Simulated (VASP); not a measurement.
# TiMo3 (Immm) in VASP: a series of runs, part 2 of 2

VASP 6.6.1. Earlier steps stand in the parts before.

## (3) Single point, PBEsol (16.28 Å³/atom)

This run uses another cell than the first one, of 16.28 Å³/atom.

The input, INCAR:

```
SYSTEM = TiMo3
  ALGO = Fast
  EDIFF = 1E-6
  ENCUT = 520
  GGA = PS
  ISIF = 2
  ISMEAR = -1
  LASPH = .True.
  LCHARG = .False.
  LREAL = .False.
  LWAVE = .False.
  NBANDS = 35
  NELM = 100
  PREC = Accurate
  SIGMA = 0.05
```

The input, KPOINTS:

```
k-points
0
Gamma
  10 10 10
  0 0 0
```

The input, POSCAR:

```
TiMo3
1.0
   -1.6034311231      2.2396066836      4.5339652410
    1.6034311231     -2.2396066836      4.5339652410
    1.6034311231      2.2396066836     -4.5339652410
Mo Ti
3 1
Direct
    0.0000000000      0.5000000000      0.5000000000
    0.2434091200      0.2434091200      0.0000000000
    0.7565908800      0.7565908800      0.0000000000
    0.5000000000      0.0000000000      0.5000000000
```

Potentials or basis: VASP PAW PBE potentials, release 64 (Mo_sv, Ti_sv).

On the command line:

```sh
cat potpaw_PBE.64/Mo_sv/POTCAR potpaw_PBE.64/Ti_sv/POTCAR > POTCAR
mpirun -np 1 vasp_std > vasp.out
```

OUTCAR:

```text
SYSTEM = TiMo3
   EDIFF = 1E-6
   ENCUT = 520
   GGA = PS
   ISIF = 2
   ISMEAR = -1
   LASPH = .True.
   LREAL = .False.
   NELM = 100
   PREC = Accurate

 ion  position               nearest neighbor table
   1  0.000  0.500  0.500-   3 2.73   2 2.73   2 2.73   3 2.73   4 2.75   4 2.75   4 2.75   4 2.75
                             2 3.23   3 3.23   3 3.23   2 3.23
   2  0.243  0.243  0.000-   1 2.73   1 2.73   3 2.76   3 2.76   3 2.76   3 2.76   4 2.83   4 2.83
                             4 3.14   4 3.14   1 3.23   1 3.23
   3  0.757  0.757  0.000-   1 2.73   1 2.73   2 2.76   2 2.76   2 2.76   2 2.76   4 2.83   4 2.83
                             4 3.14   4 3.14   1 3.23   1 3.23
   4  0.500  0.000  0.500-   1 2.75   1 2.75   1 2.75   1 2.75   3 2.83   2 2.83   2 2.83   3 2.83
                             2 3.14   3 3.14   3 3.14   2 3.14

  LATTYP: Found a body centered orthorhombic cell.
 ALAT       =     3.2068622462
 B/A-ratio  =     1.3967588949
 C/A-ratio  =     2.8276644850

  Lattice vectors:

 A1 = (  -1.6034311231,   2.2396066836,   4.5339652410)
 A2 = (   1.6034311231,  -2.2396066836,   4.5339652410)
 A3 = (   1.6034311231,   2.2396066836,  -4.5339652410)

Analysis of symmetry for initial positions (statically):
=====================================================================
 Subroutine PRICEL returns:
 Original cell was already a primitive cell.

 Routine SETGRP: Setting up the symmetry group for a
 body centered orthorhombic supercell.

 Subroutine GETGRP returns: Found  8 space group operations
 (whereof  8 operations were pure point group operations)
 out of a pool of  8 trial point group operations.

The static configuration has the point symmetry D_2h.

Analysis of symmetry for dynamics (positions and initial velocities):
=====================================================================
 Subroutine PRICEL returns:
 Original cell was already a primitive cell.

 Routine SETGRP: Setting up the symmetry group for a
 body centered orthorhombic supercell.

[... 122 lines left out ...]
   EFERMI =   0.00;   METHOD = LEGACY
   ISMEAR =    -1;   SIGMA  =   0.05  broadening in eV -4-tet -1-fermi 0-gaus
   EFERMI_NEDOS =   21; number of points for ismear=-14 and -15
   IALGO  =     68    algorithm
   IMIX   =      4    mixing-type and parameters
     AMIX     =   0.40;   BMIX     =  1.00
     AMIX_MAG =   1.60;   BMIX_MAG =  1.00
  volume/ion in A,a.u.               =      16.28       109.87
  Fermi-wavevector in a.u.,A,eV,Ry     =   1.537987  2.906374 32.183276  2.365404
  Thomas-Fermi vector in A             =   2.644419
   LORBIT       =      0    0 simple, 1 ext, 2 COOP (PROOUT), +10 PAW based schemes
   GGA     = PS    functional components
   LHFCALC =     F    Hartree Fock is set to
   AEXX    =    0.0000 exact exchange contribution
   IVDW    =     0    specifies the selected vdW correction
   LEPSILON=     F    determine dielectric tensor
   LRPA    =     F    only Hartree local field effects (RPA)
 non-spin polarized calculation
 RMM-DIIS sequential band-by-band and
  energy-cutoff  :      520.00
  volume of cell :       65.13
 maximum number of plane-waves:      1774
   NGX = 19   NGY = 19   NGZ = 19

 number of electron      54.0000002 magnetization

 Free energy of the ion-electron system (eV)
  ---------------------------------------------------
  ext. energy  EPLUGINS =         0.00000000
  ---------------------------------------------------
  free energy    TOTEN  =       -44.10500709 eV

  energy without entropy =      -44.08283846  energy(sigma->0) =      -44.09392278

 E-fermi :  10.6606     XC(G=0): -12.9615

 val. band max:       10.6513527028   @ k =   0.4000  -0.3000   0.3000
 cond. band min:      10.6639524021   @ k =  -0.2000   0.2000   0.1000
 fundamental gap:      0.0125996993
 Fermi energy:        10.6606366278

 k-point     1 :       0.0000    0.0000    0.0000
  band No.  band energies     occupation
      1     -49.9585      2.00000
      2     -49.7328      2.00000
      3     -49.5980      2.00000
      4     -45.5663      2.00000
      5     -24.4951      2.00000
      6     -24.4370      2.00000
[... 901 lines left out ...]
     34      13.0903      0.00000
     35      13.9230      0.00000

 [... further k-points ...]
[... 5 lines left out ...]
  --------------------------------------------------------------------------------------
  -------------------------------------------------------------------------------------
  Total       -5.4984168     -5.1626833     -5.2508826      0.0000000      0.0000000      0.0000000
  in kB     -135.2657980   -127.0064639   -129.1762426      0.0000000      0.0000000      0.0000000
  external PRESSURE =    -130.4828348 kB  Pullay stress =       0.0000000 kB

 VOLUME and BASIS-vectors are now :
 -----------------------------------------------------------------------------
  energy-cutoff  :      520.00
  volume of cell :       65.13
      direct lattice vectors                 reciprocal lattice vectors
    -1.603431123  2.239606684  4.533965241     0.000000000  0.223253486  0.110278746
     1.603431123 -2.239606684  4.533965241     0.311831293  0.000000000  0.110278746
     1.603431123  2.239606684 -4.533965241     0.311831293  0.223253486  0.000000000

 POSITION                                       TOTAL-FORCE (eV/Angst)
 -----------------------------------------------------------------------------------
      1.60343      0.00000      0.00000        -0.000000     -0.000000     -0.000000
      0.00000      0.00000      2.20722        -0.000000     -0.000000     -0.079917
      0.00000      0.00000      6.86071         0.000000      0.000000      0.079917
      0.00000      2.23961      0.00000        -0.000000     -0.000000     -0.000000
 -----------------------------------------------------------------------------------
    total drift:                                0.000000     -0.000000     -0.000000

  FREE ENERGIE OF THE ION-ELECTRON SYSTEM (eV)
  ---------------------------------------------------
  free  energy   TOTEN  =       -44.1050070917 eV

  energy  without entropy=      -44.0828384594  energy(sigma->0) =      -44.09392278
```

OSZICAR:

```text
N       E                     dE             d eps       ncg     rms          rms(c)
DAV:   1     0.739519273083E+03    0.73952E+03   -0.31611E+04 11970   0.174E+03
DAV:   2     0.210303281631E+01   -0.73742E+03   -0.72191E+03 12492   0.552E+02
DAV:   3    -0.456475065506E+02   -0.47751E+02   -0.46007E+02 18964   0.131E+02
[... 19 lines left out ...]
RMM:  23    -0.441050021717E+02   -0.30450E-05   -0.30618E-05 15861   0.192E-02    0.364E-03
RMM:  24    -0.441050041849E+02   -0.20132E-05   -0.21678E-05 15085   0.163E-02    0.150E-03
RMM:  25    -0.441050055433E+02   -0.13584E-05   -0.14557E-05 13465   0.137E-02    0.208E-03
RMM:  26    -0.441050064772E+02   -0.93389E-06   -0.10259E-05 12354   0.114E-02    0.239E-03
RMM:  27    -0.441050070917E+02   -0.61449E-06   -0.68497E-06 11321   0.976E-03
   1 F= -.44105007E+02 E0= -.44093923E+02  d E =-.221686E-01
```

Wall time 11 min (1 thread of Intel Xeon 6975P-C (Granite Rapids), shared host); peak memory 0.48 GiB.

What came out:

| Quantity | Value |
| --- | --- |
| Free energy | -44.1050 eV |
| Pressure | -13.0 GPa |
| Largest force | 0.080 eV/Å |
| Band gap on the k mesh | zero (bands 27 and 28 overlap by 2.23 eV) |

Forces on the atoms (eV/Å):
```
Mo   0.000  0.000  0.000
Mo   0.000  0.000 -0.080
Mo   0.000  0.000  0.080
Ti   0.000  0.000  0.000
```

Caveat: the cell stands under tension; the PAW data sets were made with another functional, which shifts forces and pressure a little.

## (4) Single point, PBEsol (16.59 Å³/atom)

This run uses another cell than the first one, of 16.59 Å³/atom.

The input, INCAR:

```
SYSTEM = TiMo3
ALGO = Fast
EDIFF = 1E-6
ENCUT = 520
GGA = PS
ISIF = 2
ISMEAR = -1
LASPH = .True.
LCHARG = .False.
LREAL = .False.
LWAVE = .False.
NBANDS = 35
NELM = 100
PREC = Accurate
SIGMA = 0.05
```

KPOINTS is that of step 3.

The input, POSCAR:

```
TiMo3
1.0
   -1.6136443355      2.2538720790      4.5628447791
    1.6136443355     -2.2538720790      4.5628447791
    1.6136443355      2.2538720790     -4.5628447791
Mo Ti
3 1
Direct
    0.0000000000      0.5000000000      0.5000000000
    0.2434091200      0.2434091200      0.0000000000
    0.7565908800      0.7565908800      0.0000000000
    0.5000000000      0.0000000000      0.5000000000
```

On the command line:

```sh
cat potpaw_PBE.64/Mo_sv/POTCAR potpaw_PBE.64/Ti_sv/POTCAR > POTCAR
mpirun -np 1 vasp_std > vasp.out
```

It took 11 min on 1 thread of Intel Xeon 6975P-C (Granite Rapids), shared host; peak memory 0.48 GiB.

The run converged. Its results:

```yaml
Free_energy: -43.9906 eV
Pressure: -16.4 GPa
Largest_force: 0.133 eV/Å
Band_gap_on_the_k_mesh: zero (bands 27 and 28 overlap by 2.16 eV)
```

Forces on the atoms (eV/Å):
```
Mo   0.000  0.000  0.000
Mo   0.000  0.000 -0.133
Mo   0.000  0.000  0.133
Ti   0.000  0.000  0.000
```

Stress tensor (GPa, compression positive):
```
-16.84   0.00   0.00
  0.00 -16.04   0.00
  0.00   0.00 -16.18
```

Levels at points of the mesh, in eV from the Fermi level:
| k point | band 23 | band 24 | band 25 | band 26 | band 27 | band 28 | band 29 | band 30 | band 31 | band 32 |
| --- | --- | --- | --- | --- | --- | --- | --- | --- | --- | --- |
| (0.00, 0.00, 0.00) | -1.85 | -0.72 | -0.36 | -0.26 | -0.25 | 0.65 | 0.86 | 1.46 | 1.85 | 2.12 |
| (0.50, 0.00, 0.00) | -1.34 | -1.11 | -0.47 | -0.44 | -0.13 | 0.40 | 0.70 | 0.80 | 0.83 | 1.38 |
| (0.00, 0.50, 0.00) | -1.66 | -1.54 | -1.19 | -1.03 | -1.00 | 0.25 | 0.90 | 1.18 | 2.45 | 2.62 |
| (0.50, 0.50, 0.00) | -1.79 | -1.38 | -1.28 | -0.52 | 1.58 | 1.63 | 1.96 | 2.12 | 2.18 | 2.28 |
| (0.50, 0.50, 0.50) | -1.90 | -1.04 | -0.87 | -0.32 | 1.49 | 1.63 | 1.85 | 2.08 | 2.15 | 2.23 |

Caveat: the cell stands under tension; the PAW data sets were made with another functional, which shifts forces and pressure a little.

## (5) Summary

| cell | gap on the mesh (eV) | pressure (GPa) | largest force (eV/Å) |
| --- | --- | --- | --- |
| a = 5.271 Å, angles 144.8, 130.1, 62.6°, 4 atoms | none | -9.4 | 0.02 |
| a = 5.305 Å, angles 144.8, 130.1, 62.6°, 4 atoms | none | -13.0 | 0.08 |
| a = 5.339 Å, angles 144.8, 130.1, 62.6°, 4 atoms | none | -16.4 | 0.13 |

Alike in all rows: task single point; level PBEsol; potentials or basis VASP PAW PBE potentials, release 64 (Mo_sv, Ti_sv); no spin polarisation; k mesh 10 × 10 × 10; cutoff (eV) 520; smearing fermi-dirac 0.05 eV.

Caveats: the cell stands under tension; the PAW data sets were made with another functional, which shifts forces and pressure a little.

Absolute energies hang on the potentials; compare differences alone.
